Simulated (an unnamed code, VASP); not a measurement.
# Cross-check of SnS2 (Berndtite-2T) between VASP and the unnamed code

Wanted: the spread between two codes on one cell, functional and k mesh. The cell is taken from a series of runs on this material, whose earlier steps may have relaxed, scaled, displaced or heated it; both programs get it as it stands.

Calculated with the unnamed code; plane waves, with VASP 6.6.1 beside it; PBE with D3(BJ).

### Step 1. Set-up

It takes space group P-3m1 (No. 164, trigonal). The conventional cell has a = 3.523 Å, b = 3.523 Å, c = 5.989 Å, α = 90.00°, β = 90.00°, γ = 120.00°. Nearest to S lie 3 Sn at 2.54 Å. Nearest to Sn lie 6 S at 2.54 Å. Farther neighbours and most contacts between anions are not listed.

Structure file:

```xyz
3
Lattice="3.5228 0.0000 0.0000 -1.7614 3.0508 0.0000 0.0000 0.0000 5.9885" Properties=species:S:1:pos:R:3 pbc="T T T"
S     0.0000    2.0339    1.5295
S     1.7614    1.0169    4.4590
Sn    0.0000    0.0000    0.0000
```

### Step 2. VASP: zone-centre phonons, PBE with D3(BJ)

Second derivatives magnify differences that forces hide, and they need a tight electronic threshold.

Lines of VASP's logs that name or quote its potential files are left out.

Input file INCAR:

```
SYSTEM = SnS2
PREC = Accurate
ENCUT = 500
EDIFF = 1E-08
NELM = 120
ISMEAR = 0
SIGMA = 0.01
LREAL = .FALSE.
ALGO = Normal
GGA = PE
IVDW = 12
NBANDS = 19
LORBIT = 11
LWAVE = .FALSE.
LCHARG = .FALSE.
ISIF = 2
IBRION = 6
NFREE = 2
POTIM = 0.015
NSW = 1
LASPH = .TRUE.
GGA_COMPAT = .FALSE.
EFERMI = MIDGAP
KPAR = 2
```

Input file POSCAR:

```
SnS2
1.0
    3.5227609570      0.0000000000      0.0000000000
   -1.7613804785      3.0508004802      0.0000000000
    0.0000000000      0.0000000000      5.9885203063
S Sn
2 1
Direct
    0.3333333333      0.6666666667      0.2554021830
    0.6666666667      0.3333333333      0.7445978170
    0.0000000000      0.0000000000      0.0000000000
```

Input file KPOINTS:

```
Automatic mesh
0
Gamma
12 12 8
0 0 0
```

Potentials, in the order of the species: S and Sn_d (PBE family, release 64).

Launch:

```console
$ mpirun -np 2 vasp_std
```

Numbers of over 12 decimals in the logs are rounded to 6 here.

What it wrote:

```text
[banner, memory and clock lines left out]
running    2 mpi-ranks, on    1 nodes
 distrk:  each k-point on    1 cores,    2 groups
 distr:  one band on    1 cores,    1 groups

 POSCAR found type information on POSCAR S Sn
 POSCAR found :  2 types and       3 ions
 LDA part: xc-table for (Slater+PW92), standard interpolation
 POSCAR, INCAR and KPOINTS ok, starting setup
 FFT: planning ... GRIDC
 FFT: planning ... GRID_SOFT
 FFT: planning ... GRID
 WAVECAR not read
 entering main loop
       N       E                     dE             d eps       ncg     rms          rms(c)
DAV:   1     0.209028818441E+03    0.20903E+03   -0.12333E+04  5126   0.161E+03
DAV:   2     0.103826502392E+02   -0.19865E+03   -0.19139E+03  5402   0.410E+02
DAV:   3    -0.126630928608E+02   -0.23046E+02   -0.22478E+02  6092   0.121E+02
DAV:   4    -0.134614050516E+02   -0.79831E+00   -0.79670E+00  6134   0.233E+01
DAV:   5    -0.134829386329E+02   -0.21534E-01   -0.21531E-01  7212   0.392E+00    0.950E+00
DAV:   6    -0.130244839263E+02    0.45845E+00   -0.96721E-01  7643   0.111E+01    0.673E+00
DAV:   7    -0.129942416499E+02    0.30242E-01   -0.32507E-01  6412   0.377E+00    0.190E+00
DAV:   8    -0.129930180592E+02    0.12236E-02   -0.30697E-02  6613   0.174E+00    0.754E-01
DAV:   9    -0.129932287753E+02   -0.21072E-03   -0.28144E-03  5610   0.391E-01    0.177E-01
DAV:  10    -0.129932026738E+02    0.26102E-04   -0.43363E-04  6689   0.154E-01    0.851E-02
DAV:  11    -0.129932437992E+02   -0.41125E-04   -0.60428E-05  5434   0.546E-02    0.142E-02
DAV:  12    -0.129932480800E+02   -0.42808E-05   -0.40847E-06  6247   0.156E-02    0.185E-02
DAV:  13    -0.129932493188E+02   -0.12389E-05   -0.23788E-06  5425   0.112E-02    0.371E-03
DAV:  14    -0.129932493396E+02   -0.20801E-07   -0.11086E-07  6590   0.232E-03    0.181E-03
DAV:  15    -0.129932493175E+02    0.22092E-07   -0.24050E-08  4728   0.125E-03    0.322E-04
DAV:  16    -0.129932493300E+02   -0.12441E-07   -0.49305E-09  4445   0.469E-04    0.240E-04
DAV:  17    -0.129932493283E+02    0.16698E-08   -0.32130E-10  3071   0.150E-04
   1 F= -.14030420E+02 E0= -.14030420E+02  d E =0.000000E+00
[... from here on, the cycles between the ionic steps are left out ...]
   2 F= -.14029942E+02 E0= -.14029942E+02  d E =0.000000E+00
   3 F= -.14029942E+02 E0= -.14029942E+02  d E =0.000000E+00
   4 F= -.14028969E+02 E0= -.14028969E+02  d E =0.000000E+00
   5 F= -.14029305E+02 E0= -.14029305E+02  d E =0.000000E+00
   6 F= -.14029628E+02 E0= -.14029628E+02  d E =0.000000E+00
   7 F= -.14029628E+02 E0= -.14029628E+02  d E =0.000000E+00
   8 F= -.14028145E+02 E0= -.14028145E+02  d E =0.000000E+00
 Finite differences progress:
  Degree of freedom:   4/  4
  Displacement:        1/  2
  Total:               7/  8
 bond charge predicted
       N       E                     dE             d eps       ncg     rms          rms(c)
DAV:   1    -0.129790838546E+02    0.11887E-01   -0.43331E+00  6480   0.120E+01    0.643E-01
DAV:   2    -0.129910441550E+02   -0.11960E-01   -0.14260E-01  7176   0.272E+00    0.262E-01
DAV:   3    -0.129911022567E+02   -0.58102E-04   -0.32997E-03  6320   0.483E-01    0.102E-01
DAV:   4    -0.129910122440E+02    0.90013E-04   -0.20137E-04  6702   0.106E-01    0.599E-02
DAV:   5    -0.129909691413E+02    0.43103E-04   -0.12273E-04  5954   0.840E-02    0.359E-02
DAV:   6    -0.129909704238E+02   -0.12825E-05   -0.24887E-05  6670   0.373E-02    0.289E-02
DAV:   7    -0.129909709332E+02   -0.50942E-06   -0.69893E-06  5398   0.154E-02    0.324E-03
DAV:   8    -0.129909710669E+02   -0.13373E-06   -0.50355E-07  5973   0.653E-03    0.532E-03
DAV:   9    -0.129909710837E+02   -0.16814E-07   -0.26873E-08  5496   0.123E-03    0.263E-03
DAV:  10    -0.129909711123E+02   -0.28557E-07   -0.47568E-08  5400   0.110E-03    0.934E-04
DAV:  11    -0.129909711148E+02   -0.24934E-08   -0.29117E-09  2825   0.446E-04
   9 F= -.14028145E+02 E0= -.14028145E+02  d E =0.000000E+00
 Finite differences progress:
  Degree of freedom:   4/  4
  Displacement:        2/  2
  Total:               8/  8
```

Hardware: 2 MPI ranks of AMD EPYC 9R45 (Zen 5), shared host.

OUTCAR, selected parts (step 2):

```text
ion  position               nearest neighbor table
   1  0.333  0.667  0.255-   3 2.54   3 2.54   3 2.54
   2  0.667  0.333  0.745-   3 2.54   3 2.54   3 2.54
   3  0.000  0.000  0.000-   1 2.54   2 2.54   1 2.54   2 2.54   2 2.54   1 2.54

  LATTYP: Found a hexagonal cell.
 ALAT       =     3.5227609570
 C/A-ratio  =     1.6999507998

 Subroutine GETGRP returns: Found 12 space group operations
 (whereof 12 operations were pure point group operations)

The static configuration has the point symmetry D_3d.

 Found    131 irreducible k-points:

   k-points           NKPTS =    131   k-points in BZ     NKDIM =    131   number of bands    NBANDS=     19

   dimension x,y,z NGX =    28 NGY =   28 NGZ =   48
   dimension x,y,z NGXF=    56 NGYF=   56 NGZF=   96

   ENCUT  =  500.0 eV  36.75 Ry    6.06 a.u.   6.42  6.42 10.92*2*pi/ulx,y,z

   NELECT =      26.0000    total number of electrons

 k-points in reciprocal lattice and weights: Automatic mesh
   0.00000000  0.00000000  0.00000000       0.001
   0.08333333  0.00000000  0.00000000       0.005
   0.16666667 -0.00000000  0.00000000       0.005
   0.25000000 -0.00000000  0.00000000       0.005
   0.33333333  0.00000000  0.00000000       0.005
   0.41666667 -0.00000000  0.00000000       0.005
   0.50000000 -0.00000000  0.00000000       0.003
   0.08333333  0.08333333  0.00000000       0.005
   0.16666667  0.08333333  0.00000000       0.010
[...]
0.33333333  0.25000000  0.50000000       0.010
   0.33333333  0.33333333  0.50000000       0.002

 Edisp (eV)   -1.03717

 average (electrostatic) potential at core
       1 -85.1571       2 -85.2508       3-101.1848

 E-fermi :   6.0604

 k-point     1 :       0.0000    0.0000    0.0000
  band No.  band energies     occupation
    ...
      9       4.9305      2.00000
     10       4.9305      2.00000
     11       4.9436      2.00000
     12       5.2425      2.00000
     13       5.2425      2.00000
     14       7.7106      0.00000
     15       9.4488      0.00000
     16      11.1770      0.00000
     17      11.1770      0.00000
     18      13.8019      0.00000
    ...

 k-point     2 :       0.0833    0.0000    0.0000
  band No.  band energies     occupation
    ...
      9       4.1908      2.00000
     10       4.6483      2.00000
     11       4.7751      2.00000
     12       5.0808      2.00000
     13       5.3493      2.00000
     14       8.1463      0.00000
     15       9.8774      0.00000
     16      10.8786      0.00000
     17      11.3230      0.00000
     18      14.0022      0.00000
    ...

 k-point     3 :       0.1667   -0.0000    0.0000
  band No.  band energies     occupation
    ...
      9       2.9230      2.00000
     10       3.9708      2.00000
     11       4.1697      2.00000
     12       5.0106      2.00000
     13       5.3807      2.00000
     14       8.5716      0.00000
     15      10.1013      0.00000
     16      11.1249      0.00000
     17      11.6070      0.00000
     18      13.2607      0.00000
    ...

 Edisp (eV)   -1.03717

  Total       2.74667     2.74667    -0.05753     0.00000     0.00000     0.00000
  in kB      68.37542    68.37542    -1.43207     0.00000     0.00000     0.00000
  external pressure =       45.11 kB  Pullay stress =        0.00 kB

  energy-cutoff  :      500.00
  volume of cell :       64.36
      direct lattice vectors                 reciprocal lattice vectors
     3.522760957  0.000000000  0.000000000     0.283868253  0.163891413  0.000000000
    -1.761380479  3.050800480  0.000000000     0.000000000  0.327782825  0.000000000
     0.000000000  0.000000000  5.988520306     0.000000000  0.000000000  0.166986158

 POSITION                                       TOTAL-FORCE (eV/Angst)
 -----------------------------------------------------------------------------------
     -0.00000      2.03387      1.52948         0.000000      0.000000     -0.161294
      1.76138      1.01693      4.45904         0.000000     -0.000000     -0.141875
      0.00000      0.00000     -0.01500        -0.000000     -0.000000      0.303169
 -----------------------------------------------------------------------------------
    total drift:                               -0.000000     -0.000000      0.000069

  FREE ENERGIE OF THE ION-ELECTRON SYSTEM (eV)
  ---------------------------------------------------
  free  energy   TOTEN  =       -14.0281449680 eV

  energy  without entropy=      -14.0281449680  energy(sigma->0) =      -14.02814497

 Eigenvectors and eigenvalues of the dynamical matrix
 ----------------------------------------------------

   1 f  =   10.891703 THz    68.434586 2PiTHz  363.308092 cm-1    45.044442 meV
             X         Y         Z           dx          dy          dz
     -0.000000  2.033867  1.529481    -0.000000   -0.000000   -0.569747
      1.761380  1.016933  4.459039    -0.000000   -0.000000   -0.569747
      0.000000  0.000000  0.000000     0.000000    0.000000    0.592264

   2 f  =    9.843491 THz    61.848479 2PiTHz  328.343520 cm-1    40.709390 meV
             X         Y         Z           dx          dy          dz
     -0.000000  2.033867  1.529481    -0.000000    0.000000    0.707107
      1.761380  1.016933  4.459039    -0.000000   -0.000000   -0.707107
      0.000000  0.000000  0.000000     0.000000   -0.000000   -0.000000

   3 f  =    6.440201 THz    40.464979 2PiTHz  214.821995 cm-1    26.634521 meV
             X         Y         Z           dx          dy          dz
     -0.000000  2.033867  1.529481    -0.569858   -0.000001   -0.000000
      1.761380  1.016933  4.459039    -0.569858   -0.000001    0.000000
      0.000000  0.000000  0.000000     0.592051    0.000001   -0.000000

   4 f  =    6.440201 THz    40.464979 2PiTHz  214.821995 cm-1    26.634521 meV
             X         Y         Z           dx          dy          dz
     -0.000000  2.033867  1.529481    -0.000001    0.569858    0.000000
      1.761380  1.016933  4.459039    -0.000001    0.569858    0.000000
      0.000000  0.000000  0.000000     0.000001   -0.592051    0.000000

   5 f  =    6.153458 THz    38.663319 2PiTHz  205.257278 cm-1    25.448648 meV
             X         Y         Z           dx          dy          dz
     -0.000000  2.033867  1.529481     0.707107   -0.000005   -0.000000
      1.761380  1.016933  4.459039    -0.707107    0.000005    0.000000
      0.000000  0.000000  0.000000    -0.000000   -0.000000   -0.000000

   6 f  =    6.153458 THz    38.663319 2PiTHz  205.257278 cm-1    25.448648 meV
             X         Y         Z           dx          dy          dz
     -0.000000  2.033867  1.529481    -0.000005   -0.707107    0.000000
      1.761380  1.016933  4.459039     0.000005    0.707107   -0.000000
      0.000000  0.000000  0.000000     0.000000    0.000000   -0.000000

   7 f/i=    0.000300 THz     0.001884 2PiTHz    0.010003 cm-1     0.001240 meV
             X         Y         Z           dx          dy          dz
     -0.000000  2.033867  1.529481    -0.000000   -0.000000    0.418794
      1.761380  1.016933  4.459039    -0.000000   -0.000000    0.418794
      0.000000  0.000000  0.000000    -0.000000   -0.000000    0.805744

   8 f/i=    0.001530 THz     0.009610 2PiTHz    0.051020 cm-1     0.006326 meV
             X         Y         Z           dx          dy          dz
     -0.000000  2.033867  1.529481    -0.418279    0.017459    0.000000
      1.761380  1.016933  4.459039    -0.418279    0.017459    0.000000
      0.000000  0.000000  0.000000    -0.805199    0.033609    0.000000

   9 f/i=    0.001530 THz     0.009610 2PiTHz    0.051020 cm-1     0.006326 meV
             X         Y         Z           dx          dy          dz
     -0.000000  2.033867  1.529481     0.017459    0.418279    0.000000
      1.761380  1.016933  4.459039     0.017459    0.418279    0.000000
      0.000000  0.000000  0.000000     0.033609    0.805199    0.000000

 ELASTIC MODULI CONTR FROM IONIC RELAXATION (kBar)
 Direction    XX          YY          ZZ          XY          YZ          ZX
 --------------------------------------------------------------------------------
 XX        -223.0378   -171.8979   -487.1013      0.0000    104.0723     -0.0000
 YY        -171.8979   -223.0378   -487.1013      0.0000   -104.0723     -0.0000
 ZZ        -487.1013   -487.1013  -1201.5510      0.0000     -0.0000     -0.0000
 XY           0.0000      0.0000      0.0000    -25.5700     -0.0000    104.0723
 YZ         104.0723   -104.0723     -0.0000     -0.0000   -423.5848      0.0000
 ZX          -0.0000     -0.0000     -0.0000    104.0723      0.0000   -423.5842
 --------------------------------------------------------------------------------

 total charge
# of ion       s       p       d       tot
------------------------------------------
    1        1.369   2.349   0.000   3.718
    2        1.369   2.349   0.000   3.718
    3        1.020   1.089  10.170  12.279
--------------------------------------------------
tot          3.758   5.788  10.170  19.715

[... 3 further parts left out ...]
```

CONTCAR:

```
SnS2
   1.00000000000000
     3.5227609570000000    0.0000000000000000    0.0000000000000000
    -1.7613804785000000    3.0508004801999999    0.0000000000000000
     0.0000000000000000    0.0000000000000000    5.9885203062999999
  S               Sn
     2     1
Direct
     0.3333333332999970    0.6666666667000030    0.2554021830000011
     0.6666666667000030    0.3333333332999970    0.7445978169999989
     0.0000000000000000    0.0000000000000000   -0.0025047923748743
```

Levels, forces or a CONTCAR printed for this step are those of its last displaced cell, not of the structure at rest.

[end of part 1 of 2]

[Lines on the potential files, build, host, timing and source positions are cut from VASP's logs without a mark.]

[Logs are printed without paths, hosts, clocks, repeated set-up lines and the standing remarks that a program may print on its own settings, such as how far it seeks lower states.]

[Hosts, paths, dates, database ids (printed as entryN), source tags and the programs' standing remarks are cut or masked in the printed files.]

[VASP runs that did not converge can be left out without a line of their own.]
